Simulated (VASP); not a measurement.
# MnPt3 (P4/mmm) in VASP: single point with PBEsol

Aim: the single point of MnPt3 with PBEsol.

Everything below comes from runs of VASP 6.6.1. Logs are shortened: lines on timing, memory, paths and dates and some standing lists are left out, and cuts for length are marked.

### Step 1. The cell of the first run

The structure is tetragonal, space group P4/mmm (No. 123). Conventional cell: a = 3.873 Å, b = 3.873 Å, c = 4.260 Å, α = 90.00°, β = 90.00°, γ = 90.00°. Within 3.6 Å of Mn (site symmetry 4/mmm) lie 12 Pt at 2.74 to 2.88 Å. Pt (site symmetry mmm) has 8 Pt at 2.74 to 2.88 Å and 4 Mn at 2.88 Å within 3.6 Å. Pt (site symmetry 4/mmm) has 4 Mn at 2.74 Å and 8 Pt at 2.88 Å within 3.6 Å.

### Step 2. Single point, PBEsol, collinear spin, ferromagnetic start (strain +0.1000 x Voigt [0, 0, 1, 0, 0, 0])

Contents of INCAR:

```
SYSTEM = MnPt3
PREC = Accurate
ENCUT = 520
EDIFF = 1E-6
ISMEAR = 0
SIGMA = 0.15
LREAL = .FALSE.
LASPH = .TRUE.
NELM = 150
ALGO = Normal
ISIF = 2
LWAVE = .FALSE.
LCHARG = .FALSE.
ISPIN = 2
MAGMOM = 4.07 0.17 0.17 0.17
LORBIT = 11
LMAXMIX = 4
GGA = PS
NBANDS = 34
KPAR = 4
```

Contents of KPOINTS:

```
regular mesh
0
G
  12 12 12
  0 0 0
```

Contents of POSCAR:

```
MnPt3
1.0
    3.8730712852      0.0000000000      0.0000000000
    0.0000000000      3.8730712852      0.0000000000
    0.0000000000      0.0000000000      4.2603784137
Mn Pt
1 3
Direct
    0.0000000000      0.0000000000      0.0000000000
    0.0000000000      0.5000000000      0.5000000000
    0.5000000000      0.0000000000      0.5000000000
    0.5000000000      0.5000000000      0.0000000000
```

Potentials or basis: VASP PAW PBE potentials, release 64 (Mn_pv, Pt).

Started as:

```bash
> cat potpaw_PBE.64/Mn_pv/POTCAR potpaw_PBE.64/Pt/POTCAR > POTCAR
> mpirun -np 4 vasp_std > vasp.out
```

OUTCAR:

```text
SYSTEM = MnPt3
   PREC = Accurate
   ENCUT = 520
   EDIFF = 1E-6
   ISMEAR = 0
   LREAL = .FALSE.
   LASPH = .TRUE.
   NELM = 150
   ISIF = 2
   ISPIN = 2
   LORBIT = 11
   GGA = PS

 ion  position               nearest neighbor table
   1  0.000  0.000  0.000-   4 2.74   4 2.74   4 2.74   4 2.74   3 2.88   2 2.88   3 2.88   2 2.88
                             3 2.88   2 2.88   3 2.88   2 2.88
   2  0.000  0.500  0.500-   3 2.74   3 2.74   3 2.74   3 2.74   4 2.88   1 2.88   1 2.88   1 2.88
                             4 2.88   4 2.88   4 2.88   1 2.88
   3  0.500  0.000  0.500-   2 2.74   2 2.74   2 2.74   2 2.74   4 2.88   1 2.88   4 2.88   4 2.88
                             1 2.88   4 2.88   1 2.88   1 2.88
   4  0.500  0.500  0.000-   1 2.74   1 2.74   1 2.74   1 2.74   3 2.88   2 2.88   3 2.88   3 2.88
                             3 2.88   2 2.88   2 2.88   2 2.88

  LATTYP: Found a simple tetragonal cell.
 ALAT       =     3.8730712852
 C/A-ratio  =     1.1000000000

  Lattice vectors:

 A1 = (   3.8730712852,   0.0000000000,   0.0000000000)
 A2 = (   0.0000000000,   3.8730712852,   0.0000000000)
 A3 = (   0.0000000000,   0.0000000000,   4.2603784137)

Analysis of symmetry for initial positions (statically):
=====================================================================
 Subroutine PRICEL returns:
 Original cell was already a primitive cell.

 Routine SETGRP: Setting up the symmetry group for a
 simple tetragonal supercell.

 Subroutine GETGRP returns: Found 16 space group operations
 (whereof 16 operations were pure point group operations)
 out of a pool of 16 trial point group operations.

The static configuration has the point symmetry D_4h.

Analysis of symmetry for dynamics (positions and initial velocities):
=====================================================================
 Subroutine PRICEL returns:
 Original cell was already a primitive cell.

 Routine SETGRP: Setting up the symmetry group for a
 simple tetragonal supercell.

 Subroutine GETGRP returns: Found 16 space group operations
 (whereof 16 operations were pure point group operations)
 out of a pool of 16 trial point group operations.

The dynamic configuration has the point symmetry D_4h.

Analysis of structural, dynamic, and magnetic symmetry:
=====================================================================
 Subroutine PRICEL returns:
 Original cell was already a primitive cell.

 Routine SETGRP: Setting up the symmetry group for a
 simple tetragonal supercell.

 Subroutine GETGRP returns: Found 16 space group operations
 (whereof 16 operations were pure point group operations)
 out of a pool of 16 trial point group operations.

The overall configuration has the point symmetry D_4h.

 Subroutine INISYM returns: Found 16 space group operations
 (whereof 16 operations are pure point group operations),
 and found     1 'primitive' translations

----------------------------------------------------------------------------------------

                                     Primitive cell

  volume of cell :      63.9086

  direct lattice vectors                    reciprocal lattice vectors
     3.873071285  0.000000000  0.000000000     0.258193027  0.000000000  0.000000000
     0.000000000  3.873071285  0.000000000     0.000000000  0.258193027  0.000000000
     0.000000000  0.000000000  4.260378414     0.000000000  0.000000000  0.234720934

  length of vectors
     3.873071285  3.873071285  4.260378414     0.258193027  0.258193027  0.234720934

  position of ions in fractional coordinates (direct lattice)
     0.000000000  0.000000000  0.000000000
     0.000000000  0.500000000  0.500000000
     0.500000000  0.000000000  0.500000000
     0.500000000  0.500000000  0.000000000

  ion indices of the primitive-cell ions
   primitive index   ion index
                 1           1
                 2           2
                 3           3
                 4           4

----------------------------------------------------------------------------------------

 KPOINTS: regular mesh

Automatic generation of k-mesh.
 Grid dimensions read from file:
 generate k-points for:   12   12   12

 Generating k-lattice:

  Cartesian coordinates                     Fractional coordinates (reciprocal lattice)
     0.021516086  0.000000000  0.000000000     0.083333333  0.000000000  0.000000000
     0.000000000  0.021516086  0.000000000     0.000000000  0.083333333  0.000000000
     0.000000000  0.000000000  0.019560078     0.000000000  0.000000000  0.083333333

  Length of vectors
     0.021516086  0.021516086  0.019560078

  Shift w.r.t. Gamma in fractional coordinates (k-lattice)
     0.000000000  0.000000000  0.000000000

 Subroutine IBZKPT returns following result:
 ===========================================

 Found    196 irreducible k-points:

 Following reciprocal coordinates:
            Coordinates               Weight
  0.000000  0.000000  0.000000      1.000000
  0.083333  0.000000  0.000000      4.000000
  0.166667  0.000000  0.000000      4.000000
  0.250000  0.000000  0.000000      4.000000
  0.333333  0.000000  0.000000      4.000000
  0.416667  0.000000  0.000000      4.000000
[... 16 lines left out ...]
  0.333333  0.333333  0.000000      4.000000
  0.416667  0.333333  0.000000      8.000000
 [... further k-points ...]
   k-points           NKPTS =    196   k-points in BZ     NKDIM =    196   number of bands    NBANDS=     34
   number of dos      NEDOS =    301   number of ions     NIONS =      4
   total plane-waves  NPLWV =  28800
   dimension x,y,z NGX =    30 NGY =   30 NGZ =   32
   dimension x,y,z NGXF=    60 NGYF=   60 NGZF=   64
   ions per type =               1   3
   NGX,Y,Z   is equivalent  to a cutoff of  12.88, 12.88, 12.49 a.u.
   NGXF,Y,Z  is equivalent  to a cutoff of  25.75, 25.75, 24.97 a.u.
 SYSTEM =  MnPt3
   PREC   = accura    normal or accurate (medium, high low for compatibility)
   ISTART =      0    job   : 0-new  1-cont  2-samecut
   ICHARG =      2    charge: 1-file 2-atom 10-const
   ISPIN  =      2    spin polarized calculation?
   LNONCOLLINEAR =      F non collinear calculations
   LSORBIT =      F    spin-orbit coupling
   LASPH  =      T    aspherical Exc in radial PAW
   ENCUT  =  520.0 eV  38.22 Ry    6.18 a.u.   7.20  7.20  7.92*2*pi/ulx,y,z
   NELM   =    150;   NELMIN=  2; NELMDL= -5     # of ELM steps
   EDIFF  = 0.1E-05   stopping-criterion for ELM
   LREAL  =      F    real-space projection
   EDIFFG = 0.1E-04   stopping-criterion for IOM
   NSW    =      0    number of steps for IOM
   IBRION =     -1    ionic relax: 0-MD 1-quasi-New 2-CG
   NFREE  =      0    steps in history (QN), initial steepest desc. (CG)
   ISIF   =      2    stress and relaxation
   ISYM   =      2    0-nonsym 1-usesym 2-fastsym
   POTIM  = 0.5000    time-step for ionic-motion
   TEBEG  =    0.0;   TEEND  =   0.0 temperature during run
   PSTRESS=    0.0 pullay stress
   NELECT =      43.0000    total number of electrons
   NUPDOWN=      -1.0000    fix difference up-down
   EMIN   =  10.00;   EMAX   =-10.00  energy-range for DOS
   EFERMI =   0.00;   METHOD = LEGACY
   ISMEAR =     0;   SIGMA  =   0.15  broadening in eV -4-tet -1-fermi 0-gaus
   EFERMI_NEDOS =   21; number of points for ismear=-14 and -15
   IALGO  =     38    algorithm
   IMIX   =      4    mixing-type and parameters
     AMIX     =   0.40;   BMIX     =  1.00
     AMIX_MAG =   1.60;   BMIX_MAG =  1.00
  volume/ion in A,a.u.               =      15.98       107.82
  Fermi-wavevector in a.u.,A,eV,Ry     =   1.434535  2.710879 27.999317  2.057892
  Thomas-Fermi vector in A             =   2.553933
   LORBIT       =     11    0 simple, 1 ext, 2 COOP (PROOUT), +10 PAW based schemes
   GGA     = PS    functional components
   LHFCALC =     F    Hartree Fock is set to
   AEXX    =    0.0000 exact exchange contribution
   IVDW    =     0    specifies the selected vdW correction
   LEPSILON=     F    determine dielectric tensor
   LRPA    =     F    only Hartree local field effects (RPA)
 spin polarized calculation
 Gauss-broadening in eV      SIGMA  =   0.15
  energy-cutoff  :      520.00
  volume of cell :       63.91
 maximum number of plane-waves:      1744
 NGX is ok and might be reduce to    30
   NGX = 15   NGY = 15   NGZ = 15

 number of electron      42.9999985 magnetization       4.3196551

 Free energy of the ion-electron system (eV)
  ---------------------------------------------------
  ext. energy  EPLUGINS =         0.00000000
  ---------------------------------------------------
  free energy    TOTEN  =       -31.35265937 eV

  energy without entropy =      -31.31098652  energy(sigma->0) =      -31.33182294

 E-fermi :   8.9932     XC(G=0): -12.9167

 val. band max:        8.9901749459   @ k =   0.4167   0.3333   0.5000
 cond. band min:       8.9942947749   @ k =   0.0000   0.0000   0.5000
 fundamental gap:      0.0041198290
 Fermi energy:         8.9931978569

 spin component 1

 k-point     1 :       0.0000    0.0000    0.0000
  band No.  band energies     occupation
      1     -40.6593      1.00000
      2     -40.6503      1.00000
      3     -40.6503      1.00000
      4      -0.0776      1.00000
      5       2.7914      1.00000
      6       3.1832      1.00000
[... 853 lines left out ...]
     32      19.1779      0.00000
     33      20.7692      0.00000

 [... further k-points ...]

 spin component 2

 k-point     1 :       0.0000    0.0000    0.0000
  band No.  band energies     occupation
      1     -36.5679      1.00000
      2     -36.5679      1.00000
      3     -36.5467      1.00000
      4       0.0657      1.00000
      5       2.9230      1.00000
      6       3.5082      1.00000
[... 853 lines left out ...]
     32      19.5762      0.00000
     33      21.2846      0.00000

 [... further k-points ...]

 [bands above 33 left out]

------------------------ aborting loop because EDIFF is reached ----------------------------------------

  FORCE on cell =-STRESS in cart. coord.  units (eV):
  Direction    XX          YY          ZZ          XY          YZ          ZX
  --------------------------------------------------------------------------------------
  -------------------------------------------------------------------------------------
  Total       -5.4167795     -5.4167795    -10.1573149      0.0000000      0.0000000      0.0000000
  in kB     -135.7977535   -135.7977535   -254.6421806      0.0000000      0.0000000      0.0000000
  external PRESSURE =    -175.4125625 kB  Pullay stress =       0.0000000 kB

 VOLUME and BASIS-vectors are now :
 -----------------------------------------------------------------------------
  energy-cutoff  :      520.00
  volume of cell :       63.91
      direct lattice vectors                 reciprocal lattice vectors
     3.873071285  0.000000000  0.000000000     0.258193027  0.000000000  0.000000000
     0.000000000  3.873071285  0.000000000     0.000000000  0.258193027  0.000000000
     0.000000000  0.000000000  4.260378414     0.000000000  0.000000000  0.234720934

 POSITION                                       TOTAL-FORCE (eV/Angst)
 -----------------------------------------------------------------------------------
      0.00000      0.00000      0.00000         0.000000      0.000000      0.000000
      0.00000      1.93654      2.13019         0.000000      0.000000      0.000000
      1.93654      0.00000      2.13019         0.000000      0.000000      0.000000
      1.93654      1.93654      0.00000         0.000000      0.000000      0.000000
 -----------------------------------------------------------------------------------
    total drift:                                0.000000      0.000000     -0.000000

  FREE ENERGIE OF THE ION-ELECTRON SYSTEM (eV)
  ---------------------------------------------------
  free  energy   TOTEN  =       -31.3526593689 eV

  energy  without entropy=      -31.3109865165  energy(sigma->0) =      -31.33182294

 total charge

# of ion       s       p       d       tot
------------------------------------------
    1        0.274   6.215   4.906  11.395
    2        0.635   0.541   8.002   9.178
    3        0.635   0.541   8.002   9.178
    4        0.629   0.516   8.009   9.154
--------------------------------------------------
tot          2.173   7.812  28.919  38.904

 magnetization (x)

# of ion       s       p       d       tot
------------------------------------------
    1        0.019   0.029   3.802   3.849
    2       -0.018  -0.030   0.134   0.087
    3       -0.018  -0.030   0.134   0.087
    4       -0.021  -0.019   0.197   0.158
--------------------------------------------------
tot         -0.038  -0.049   4.267   4.180
```

It took 6.1 min on 4 MPI ranks of Oxide Virtual Turin-like, shared host; peak memory 0.62 GiB.

What came out:

```yaml
Free_energy: -31.3527 eV
Pressure: -17.5 GPa
Net_moment: 4.32 μB per cell
Site_moments: Mn +3.85; Pt +0.09, +0.16 (each value once) μB
Valence_electrons_inside_the_program's_atomic_spheres: Mn 11.39; Pt 9.18, 9.15 (each value once)
```

Caveat: the cell differs from its parent crystal (strain +0.1000 x Voigt [0, 0, 1, 0, 0, 0]); the stress differs along the axes, from -25 to -14 GPa; the PAW data sets were made with another functional, which shifts forces and pressure a little; spin-orbit coupling is left out, which moves the levels of the heavy elements.
